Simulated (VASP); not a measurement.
# Gap, carriers and strain in PbS, part 7 of 11

The runs below take PbS at its given cell and follow the band edges through several levels. The start is a computed cell from the Materials Project.

VASP 6.6.1, plane waves and PAW; the level of theory is named at each step.

So far, least gap on mesh and path (eV): step 3 (bands on a dense mesh, LDA) 0.305; step 5 (bands with spin-orbit coupling, LDA, spin-orbit coupling) 0.0590; step 8 (bands on the mesh of the strain series, LDA) 0.306; step 10 (bands of the strained cell, strain hydrostatic -0.5 %, LDA) 0.257.

**12. Bands of the strained cell, strain hydrostatic 0.5 %**

Level of this step: LDA; plane waves and PAW (Pb_d, S) (VASP).

Input file INCAR:

```
SYSTEM = PbS
PREC = Accurate
ENCUT = 400
EDIFF = 1E-06
NELM = 100
ISMEAR = 0
SIGMA = 0.02
LREAL = .FALSE.
ALGO = Normal
GGA = CA
NBANDS = 22
LORBIT = 11
LWAVE = .FALSE.
LCHARG = .FALSE.
KPAR = 4
ISIF = 2
```

Input file POSCAR:

```
PbS
1.0
    2.1232253271      1.2258447139      3.4691755800
   -2.1232253271      1.2258447139      3.4691755800
    0.0000000000     -2.4516894278      3.4691755800
Pb S
1 1
Direct
    0.0155473152      0.0155473152      0.0155473152
    0.5288506848      0.5288506848      0.5288506848
```

Input file KPOINTS:

```
Automatic mesh
0
Gamma
8 8 8
0 0 0
```

Input file KPOINTS_OPT:

```
Line mode
16
Line-mode
Reciprocal
  0.00000000   0.00000000   0.00000000 GAMMA
  0.50000000   0.00000000   0.00000000 L

  0.50000000   0.00000000   0.00000000 L
  0.50000000   0.24990571  -0.24990571 B1

  0.75009429   0.50000000   0.24990571 B
  0.50000000   0.50000000   0.50000000 Z

  0.50000000   0.50000000   0.50000000 Z
  0.00000000   0.00000000   0.00000000 GAMMA

  0.00000000   0.00000000   0.00000000 GAMMA
  0.37495286   0.00000000  -0.37495286 X

  0.62504714   0.37495286   0.00000000 Q
  0.50000000   0.50000000   0.00000000 F

  0.50000000   0.50000000   0.00000000 F
  0.62504714   0.62504714   0.24990571 P1

  0.62504714   0.62504714   0.24990571 P1
  0.50000000   0.50000000   0.50000000 Z

  0.50000000   0.00000000   0.00000000 L
  0.75009429   0.37495286   0.37495286 P
```

Potentials, in the order of the species: Pb_d and S (LDA family, release 64).

Run with:

```bash
$ mpirun -np 4 vasp_std
```

What it wrote:

```text
[... set-up lines as in an earlier step ...]
 entering main loop
       N       E                     dE             d eps       ncg     rms          rms(c)
DAV:   1     0.156878800329E+03    0.15688E+03   -0.76578E+03  2882   0.795E+02
DAV:   2     0.254419084088E+01   -0.15433E+03   -0.14421E+03  3018   0.253E+02
DAV:   3    -0.100656221489E+02   -0.12610E+02   -0.12496E+02  3578   0.771E+01
DAV:   4    -0.104068552880E+02   -0.34123E+00   -0.34094E+00  3384   0.129E+01
[...]
DAV:  10    -0.994022844823E+01   -0.33560E-04   -0.18834E-04  3274   0.614E-02    0.783E-02
DAV:  11    -0.994022066037E+01    0.77879E-05   -0.23999E-05  3590   0.341E-02    0.122E-02
DAV:  12    -0.994022061167E+01    0.48703E-07   -0.72425E-07  2318   0.541E-03
   1 F= -.99402206E+01 E0= -.99402206E+01  d E =-.151160E-23
 Start KPOINTS_OPT (optional k-point list driver)
k-point batch [1-65\144]
       N       E                     dE             ncg
DAV:   1     0.351136068082E+04   -0.21521E+05     2888
DAV:   2    -0.674569912755E+04   -0.10257E+05     3070
DAV:   3    -0.756022416104E+04   -0.81453E+03     3562
DAV:   4    -0.758164077159E+04   -0.21417E+02     3400
DAV:   5    -0.758248657707E+04   -0.84581E+00     4050
DAV:   6    -0.758251231029E+04   -0.25733E-01     3644
DAV:   7    -0.758251326161E+04   -0.95131E-03     4276
DAV:   8    -0.758251326865E+04   -0.70382E-05     2648
DAV:   9    -0.758251326911E+04   -0.46013E-06     2502
[...]
k-point batch [131-144\144]
       N       E                     dE             ncg
DAV:   1     0.303829688464E+05   -0.74912E+04      616
DAV:   2     0.282831113281E+05   -0.20999E+04      644
DAV:   3     0.281198975923E+05   -0.16321E+03      804
DAV:   4     0.281158349469E+05   -0.40626E+01      724
DAV:   5     0.281156785342E+05   -0.15641E+00      886
DAV:   6     0.281156736488E+05   -0.48854E-02      780
DAV:   7     0.281156734215E+05   -0.22737E-03      940
DAV:   8     0.281156734206E+05   -0.84174E-06      588
```

Elapsed: 16 s, on 4 MPI ranks of AMD EPYC 9R45, shared host; peak memory 0.68 GiB.

Parts of OUTCAR (step 12):

```text
  Total       -1.4359529     -1.4359529     -1.3539012      0.0000000     -0.0000000      0.0000000
  in kB      -42.4660333    -42.4660333    -40.0394850      0.0000000     -0.0000000      0.0000000
  external PRESSURE =     -41.6571839 kB  Pullay stress =       0.0000000 kB

 POSITION                                       TOTAL-FORCE (eV/Angst)
 -----------------------------------------------------------------------------------
      0.00000      0.00000      0.16181         0.000000      0.000000     -0.000402
      0.00000      0.00000      5.50403         0.000000      0.000000      0.000402
 -----------------------------------------------------------------------------------
    total drift:                               -0.000000     -0.000000      0.000626

  FREE ENERGIE OF THE ION-ELECTRON SYSTEM (eV)
  ---------------------------------------------------
  free  energy   TOTEN  =        -9.9402206117 eV

  energy  without entropy=       -9.9402206117  energy(sigma->0) =       -9.94022061

[... 2 parts as in an earlier step ...]

[... 1 further part left out ...]
[key lines of the parts left out:]
E-fermi :   5.1697
```

The electronic bands at the labelled points (eV, zero at the valence-band top; v1 is the highest filled band, c1 the lowest empty one):

```
          point     v4     v3     v2     v1    c1    c2    c3    c4
              Γ  -6.06  -1.93  -1.93  -1.89  4.87  5.00  5.00  6.85
0.47 of the way  -7.22  -1.81  -1.78  -1.14  2.49  3.36  3.36  6.74
              L  -8.65  -1.59  -1.57   0.00  0.43  2.03  2.06  8.45
0.47 of the way  -8.35  -3.12  -2.57  -0.86  1.54  3.18  3.89  7.93
             B1  -7.83  -4.12  -4.11  -0.87  2.17  4.60  4.61  8.07
      jump to B  -7.83  -4.12  -4.11  -0.87  2.17  4.60  4.61  8.07
0.53 of the way  -8.30  -3.12  -2.61  -0.82  1.47  3.22  3.85  7.97
              Z  -8.59  -1.57  -1.57  -0.17  0.57  2.00  2.00  8.42
0.47 of the way  -7.44  -1.76  -1.76  -0.99  2.12  3.05  3.05  6.90
              Γ  -6.06  -1.93  -1.93  -1.89  4.87  5.00  5.00  6.85
0.47 of the way  -7.47  -2.73  -1.50  -0.59  1.67  2.65  4.13  7.26
              X  -7.87  -4.46  -2.67  -2.29  3.28  4.08  4.94  6.20
      jump to Q  -7.87  -4.46  -2.67  -2.29  3.28  4.08  4.94  6.20
0.53 of the way  -7.39  -4.76  -3.03  -2.93  3.85  5.12  5.30  5.53
              F  -7.19  -4.83  -3.17  -3.12  3.82  5.41  5.51  5.64
0.53 of the way  -7.43  -4.73  -3.03  -2.84  3.80  5.00  5.27  5.58
             P1  -7.85  -4.46  -2.69  -2.27  3.24  4.08  4.95  6.24
0.53 of the way  -8.37  -3.01  -2.00  -1.14  1.63  2.71  3.66  7.83
              Z  -8.59  -1.57  -1.57  -0.17  0.57  2.00  2.00  8.42
      jump to L  -8.65  -1.59  -1.57   0.00  0.43  2.03  2.06  8.45
0.47 of the way  -8.42  -2.97  -2.02  -1.16  1.65  2.75  3.68  7.85
              P  -7.85  -4.46  -2.69  -2.27  3.24  4.08  4.95  6.24
```

Of the projections kept (Pb, S), the largest for each band there; the rest of the weight can lie on other orbitals:

| point | v4 | v3 | v2 | v1 | c1 | c2 | c3 | c4 |
| --- | --- | --- | --- | --- | --- | --- | --- | --- |
| Γ | Pb 0.66 | S 0.87 | S 0.87 | S 0.88 | Pb 0.87 | Pb 0.86 | Pb 0.86 | Pb 0.98 |
| L | Pb 0.90 | S 0.93 | S 0.94 | S 0.61 | Pb 0.68 | Pb 0.99 | Pb 0.98 | S 0.65 |
| B1 | Pb 0.95 | S 0.67 | S 0.67 | S 0.81 | Pb 0.90 | S 0.65 | S 0.65 | Pb 0.84 |
| B | Pb 0.95 | S 0.67 | S 0.67 | S 0.81 | Pb 0.90 | S 0.65 | S 0.65 | Pb 0.84 |
| Z | Pb 0.89 | S 0.94 | S 0.94 | S 0.56 | Pb 0.57 | Pb 0.99 | Pb 0.99 | S 0.64 |
| Γ | Pb 0.66 | S 0.87 | S 0.87 | S 0.88 | Pb 0.87 | Pb 0.86 | Pb 0.86 | Pb 0.98 |

The electronic bands as a text plot (rows in eV, shown from -8.0 to 6.4 only; labels by their first letter):

```
    6.1 |                                      +     +          +
    5.5 |                                       +++++
    4.9 |+                          ++++      +++   +++         +
    4.3 | +         +++++++        ++  +++++++ +     + +       +
    3.7 |  +       ++     +       ++   ++     + +++++++++     +++
    3.1 |  +++    ++       +     ++     ++   +++      + ++   ++ +
    2.5 |   + ++  +        ++   +         +++          + ++ ++ +
    1.9 |    +  ++  ++++++   +++ +       ++ ++          + +++ +
    1.3 |     +   ++      ++    +          +             +   +
    0.7 |      +++          ++++                          +++
    0.1 |       **                                         *
   -0.5 |     **  *        ******         **             ** *
   -1.1 |   **     ********      **     **  **          *    **
   -1.7 |**********         *****************          * ***** *
   -2.3 |         **       **          ***   ***     *****    ***
   -2.9 |          **     **              **   *******       *  *
   -3.5 |           **   **                 *           *     *
   -4.1 |            ****                    **       **       **
   -4.7 |                                      *******
   -5.3 |
   -5.9 |*                          ***
   -6.5 | **                       *   **
   -7.1 |   *                     *      *       ***
   -7.7 |    **       ***       **        **   **   ***         *
         Γ      L     B|B    Z       Γ        X|Q F  P    Z|L   P
```

On this path the gap is direct, 0.43 eV, with the valence top at L and the conduction bottom at L.

**13. Strained cell, atoms relaxed, strain along x -0.5 %**

INCAR, as its differences from that of step 12:

```diff
@@ -10,3 +10,3 @@
 GGA = CA
-NBANDS = 22
+NBANDS = 16
 LORBIT = 11
@@ -15,2 +15,5 @@
 KPAR = 4
+IBRION = 2
+NSW = 30
 ISIF = 2
+EDIFFG = -0.003
```

Input file POSCAR:

```
PbS
1.0
    2.1020987069      1.2197459840      3.4519160000
   -2.1020987069      1.2197459840      3.4519160000
    0.0000000000     -2.4394919680      3.4519160000
Pb S
1 1
Direct
    0.0194340000      0.0194340000      0.0194340000
    0.5249640000      0.5249640000      0.5249640000
```

KPOINTS is that of step 12.

Run with:

```bash
$ mpirun -np 4 vasp_std
```

What it wrote:

```text
[... set-up lines as in an earlier step ...]
 entering main loop
       N       E                     dE             d eps       ncg     rms          rms(c)
DAV:   1     0.137878731150E+03    0.13788E+03   -0.81892E+03  4808   0.111E+03
DAV:   2    -0.377690992259E+00   -0.13826E+03   -0.13399E+03  5264   0.296E+02
DAV:   3    -0.102200887109E+02   -0.98424E+01   -0.98069E+01  6320   0.838E+01
DAV:   4    -0.104233056154E+02   -0.20322E+00   -0.20316E+00  6104   0.144E+01
[...]
DAV:  10    -0.996496039732E+01   -0.22148E-04   -0.13984E-04  5808   0.711E-02    0.464E-02
DAV:  11    -0.996495724973E+01    0.31476E-05   -0.15087E-05  6792   0.421E-02    0.966E-03
DAV:  12    -0.996495716329E+01    0.86440E-07   -0.61565E-07  4248   0.108E-02
   1 F= -.99649572E+01 E0= -.99649572E+01  d E =-.996496E+01
[...]
reached required accuracy - stopping structural energy minimisation
```

Run time: 11 s. Hardware: 4 MPI ranks; peak memory 0.7 GiB.

From OUTCAR (step 13):

```text
  Total       -1.0728716     -1.1800347     -1.1553023      0.0000000     -0.0259803      0.0000000
  in kB      -32.3686337    -35.6017536    -34.8555740      0.0000000     -0.7838279      0.0000000
  external PRESSURE =     -34.2753204 kB  Pullay stress =       0.0000000 kB

 POSITION                                       TOTAL-FORCE (eV/Angst)
 -----------------------------------------------------------------------------------
      0.00000      0.00000      0.20125         0.000000     -0.001016     -0.001919
      0.00000      0.00000      5.43639         0.000000      0.001016      0.001919
 -----------------------------------------------------------------------------------
    total drift:                                0.000000     -0.000002      0.000942

  FREE ENERGIE OF THE ION-ELECTRON SYSTEM (eV)
  ---------------------------------------------------
  free  energy   TOTEN  =        -9.9649571633 eV

  energy  without entropy=       -9.9649571633  energy(sigma->0) =       -9.96495716

[... 1 part as in an earlier step ...]

[... 3 further parts left out ...]
[key lines of the parts left out:]
E-fermi :   5.4313
```

The run keeps the 2 symmetry operations of its start, so it cannot find a distortion of lower symmetry.

Hardly anything moved in the relaxation; the energy changed by under 0.2 meV an atom.

**14. Bands of the strained cell, strain along x -0.5 %**

INCAR, as its differences from that of step 13:

```diff
@@ -10,3 +10,3 @@
 GGA = CA
-NBANDS = 16
+NBANDS = 22
 LORBIT = 11
@@ -15,5 +15,2 @@
 KPAR = 4
-IBRION = 2
-NSW = 30
 ISIF = 2
-EDIFFG = -0.003
```

POSCAR is that of step 13.

KPOINTS is that of step 13.

Input file KPOINTS_OPT:

```
Line mode
16
Line-mode
Reciprocal
 -0.50000000  -0.50000000  -0.50000000 X
  0.00000000   0.00000000   0.00000000 GAMMA

  0.00000000   0.00000000   0.00000000 GAMMA
  0.50000000   0.00000000   0.00000000 Y

  0.00000000  -0.50000000  -0.50000000 L
  0.00000000   0.00000000   0.00000000 GAMMA

  0.00000000   0.00000000   0.00000000 GAMMA
  0.00000000   0.00000000   0.50000000 Z

 -0.50000000  -0.50000000   0.00000000 N
  0.00000000   0.00000000   0.00000000 GAMMA

  0.00000000   0.00000000   0.00000000 GAMMA
  0.50000000   0.00000000   0.50000000 M

  0.00000000  -0.50000000   0.00000000 R
  0.00000000   0.00000000   0.00000000 GAMMA
```

Run with:

```bash
$ mpirun -np 4 vasp_std
```

What it wrote:

```text
[... set-up lines as in an earlier step ...]
 entering main loop
       N       E                     dE             d eps       ncg     rms          rms(c)
DAV:   1     0.155344988203E+03    0.15534E+03   -0.76046E+03  6640   0.809E+02
DAV:   2     0.228399676443E+01   -0.15306E+03   -0.14349E+03  6988   0.253E+02
DAV:   3    -0.100963731221E+02   -0.12380E+02   -0.12272E+02  8348   0.762E+01
DAV:   4    -0.104204182735E+02   -0.32405E+00   -0.32380E+00  7850   0.127E+01
[...]
DAV:  10    -0.996496540936E+01   -0.33401E-04   -0.17297E-04  7536   0.586E-02    0.831E-02
DAV:  11    -0.996495714908E+01    0.82603E-05   -0.23822E-05  8418   0.353E-02    0.948E-03
DAV:  12    -0.996495713940E+01    0.96838E-08   -0.42127E-07  5208   0.560E-03
   1 F= -.99649571E+01 E0= -.99649571E+01  d E =-.722849E-23
 Start KPOINTS_OPT (optional k-point list driver)
k-point batch [1-112\112]
       N       E                     dE             ncg
DAV:   1     0.766115376305E+04   -0.24430E+05     4972
DAV:   2    -0.100773055279E+05   -0.17738E+05     5408
DAV:   3    -0.114539136990E+05   -0.13766E+04     5986
DAV:   4    -0.114891309799E+05   -0.35217E+02     5954
[...]
DAV:   8    -0.114905441788E+05   -0.11637E-04     4720
DAV:   9    -0.114905441798E+05   -0.10144E-05     4158
DAV:  10    -0.114905441802E+05   -0.32590E-06     3946
```

Run time: 22 s. Hardware: 4 MPI ranks; peak memory 0.99 GiB.

Parts of OUTCAR (step 14):

```text
  Total       -1.0716348     -1.1788060     -1.1540916      0.0000000     -0.0259865      0.0000000
  in kB      -32.3313181    -35.5646832    -34.8190475      0.0000000     -0.7840148      0.0000000
  external PRESSURE =     -34.2383496 kB  Pullay stress =       0.0000000 kB

 POSITION                                       TOTAL-FORCE (eV/Angst)
 -----------------------------------------------------------------------------------
      0.00000      0.00000      0.20125         0.000000     -0.001013     -0.001939
      0.00000      0.00000      5.43639         0.000000      0.001013      0.001939
 -----------------------------------------------------------------------------------
    total drift:                                0.000000      0.000000      0.000937

  FREE ENERGIE OF THE ION-ELECTRON SYSTEM (eV)
  ---------------------------------------------------
  free  energy   TOTEN  =        -9.9649571394 eV

  energy  without entropy=       -9.9649571394  energy(sigma->0) =       -9.96495714

[... 1 part as in an earlier step ...]

[... 2 further parts left out ...]
[key lines of the parts left out:]
E-fermi :   5.4821
```

The run ends at a pressure of -3.42 GPa, with forces up to 0.0022 eV/Å.

**15. Strained cell, atoms relaxed, strain along x 0.5 %**

INCAR, as its differences from that of step 14:

```diff
@@ -10,3 +10,3 @@
 GGA = CA
-NBANDS = 22
+NBANDS = 16
 LORBIT = 11
@@ -15,2 +15,5 @@
 KPAR = 4
+IBRION = 2
+NSW = 30
 ISIF = 2
+EDIFFG = -0.003
```

Input file POSCAR:

```
PbS
1.0
    2.1232253271      1.2197459840      3.4519160000
   -2.1232253271      1.2197459840      3.4519160000
    0.0000000000     -2.4394919680      3.4519160000
Pb S
1 1
Direct
    0.0194340000      0.0194340000      0.0194340000
    0.5249640000      0.5249640000      0.5249640000
```

KPOINTS is that of step 14.

Run with:

```bash
$ mpirun -np 4 vasp_std
```

What it wrote:

```text
[... set-up lines as in an earlier step ...]
 entering main loop
       N       E                     dE             d eps       ncg     rms          rms(c)
DAV:   1     0.138880204349E+03    0.13888E+03   -0.82547E+03  4808   0.111E+03
DAV:   2    -0.355857884413E+00   -0.13924E+03   -0.13476E+03  5304   0.296E+02
DAV:   3    -0.102105112026E+02   -0.98547E+01   -0.98192E+01  6176   0.835E+01
DAV:   4    -0.104192951427E+02   -0.20878E+00   -0.20872E+00  6136   0.146E+01
[...]
DAV:  10    -0.995298757219E+01   -0.22863E-04   -0.15025E-04  5928   0.723E-02    0.517E-02
DAV:  11    -0.995298414798E+01    0.34242E-05   -0.15423E-05  6768   0.419E-02    0.864E-03
DAV:  12    -0.995298407143E+01    0.76546E-07   -0.62940E-07  4384   0.110E-02
   1 F= -.99529841E+01 E0= -.99529841E+01  d E =-.995298E+01
[... from here on, the cycles between the ionic steps are left out ...]
   2 F= -.99529865E+01 E0= -.99529865E+01  d E =-.245283E-05
   3 F= -.99529939E+01 E0= -.99529939E+01  d E =-.986946E-05
   4 F= -.99530087E+01 E0= -.99530087E+01  d E =-.246146E-04
   5 F= -.99530369E+01 E0= -.99530369E+01  d E =-.528072E-04
   6 F= -.99530868E+01 E0= -.99530868E+01  d E =-.102742E-03
   7 F= -.99531314E+01 E0= -.99531314E+01  d E =-.147311E-03
[...]
reached required accuracy - stopping structural energy minimisation
```

The job ended after 34 s (4 MPI ranks; peak memory 0.72 GiB; 2.2 min of CPU time).

From OUTCAR (step 15):

```text
  Total       -1.3512161     -1.2515542     -1.2259131      0.0000000      0.0168080      0.0000000
  in kB      -40.3606765    -37.3837869    -36.6178908      0.0000000      0.5020529      0.0000000
  external PRESSURE =     -38.1207848 kB  Pullay stress =       0.0000000 kB

 POSITION                                       TOTAL-FORCE (eV/Angst)
 -----------------------------------------------------------------------------------
      0.00000      0.00423      0.17892         0.000000      0.001362      0.000771
      0.00000     -0.00423      5.45873         0.000000     -0.001362     -0.000771
 -----------------------------------------------------------------------------------
    total drift:                                0.000000     -0.000017      0.000613

  FREE ENERGIE OF THE ION-ELECTRON SYSTEM (eV)
  ---------------------------------------------------
  free  energy   TOTEN  =        -9.9531313825 eV

  energy  without entropy=       -9.9531313825  energy(sigma->0) =       -9.95313138

[... 2 parts as in an earlier step ...]

[... 2 further parts left out ...]
[key lines of the parts left out:]
E-fermi :   5.2914
```

The steps of the relaxation:

```csv
step,energy less that of the first step (eV),largest force (eV/Å)
1,0.0000,0.0050
2,0.0000,0.0045
3,0.0000,0.0042
4,0.0000,0.0037
5,-0.0001,0.0037
6,-0.0001,0.0037
7,-0.0001,0.0016
```

The atoms that moved most (Å):

| atom | dx | dy | dz | length |
| --- | --- | --- | --- | --- |
| Pb1 | 0.000 | 0.004 | -0.022 | 0.023 |
| S2 | 0.000 | -0.004 | 0.022 | 0.023 |

The relaxed structure:

```cif
data_structure
_symmetry_space_group_name_H-M 'P 1'
_symmetry_Int_Tables_number 1
_cell_length_a 4.2322
_cell_length_b 4.2322
_cell_length_c 4.2269
_cell_angle_alpha 60.016
_cell_angle_beta 60.016
_cell_angle_gamma 60.223
_cell_volume 53.64
loop_
_atom_site_label
_atom_site_type_symbol
_atom_site_fract_x
_atom_site_fract_y
_atom_site_fract_z
_atom_site_occupancy
Pb1 Pb 0.01786 0.01786 0.01612 1
S2 S 0.52654 0.52654 0.52828 1
```

From the first step to the last the energy fell by 0.000 eV, and the largest move was 0.023 Å (Pb1 and 1 other atom alike).

(Continued in part 8 of 11.)

[Lines on the potential files, build, host, timing and source positions are cut from VASP's logs without a mark.]

[Logs are printed without paths, hosts, clocks, repeated set-up lines and the standing remarks that a program may print on its own settings, such as how far it seeks lower states.]

[Hosts, paths, dates, database ids (printed as entryN), source tags and the programs' standing remarks are cut or masked in the printed files.]

[In band tables of VASP the shares of atoms and orbitals are scaled to a sum of 1 inside the atoms' spheres.]
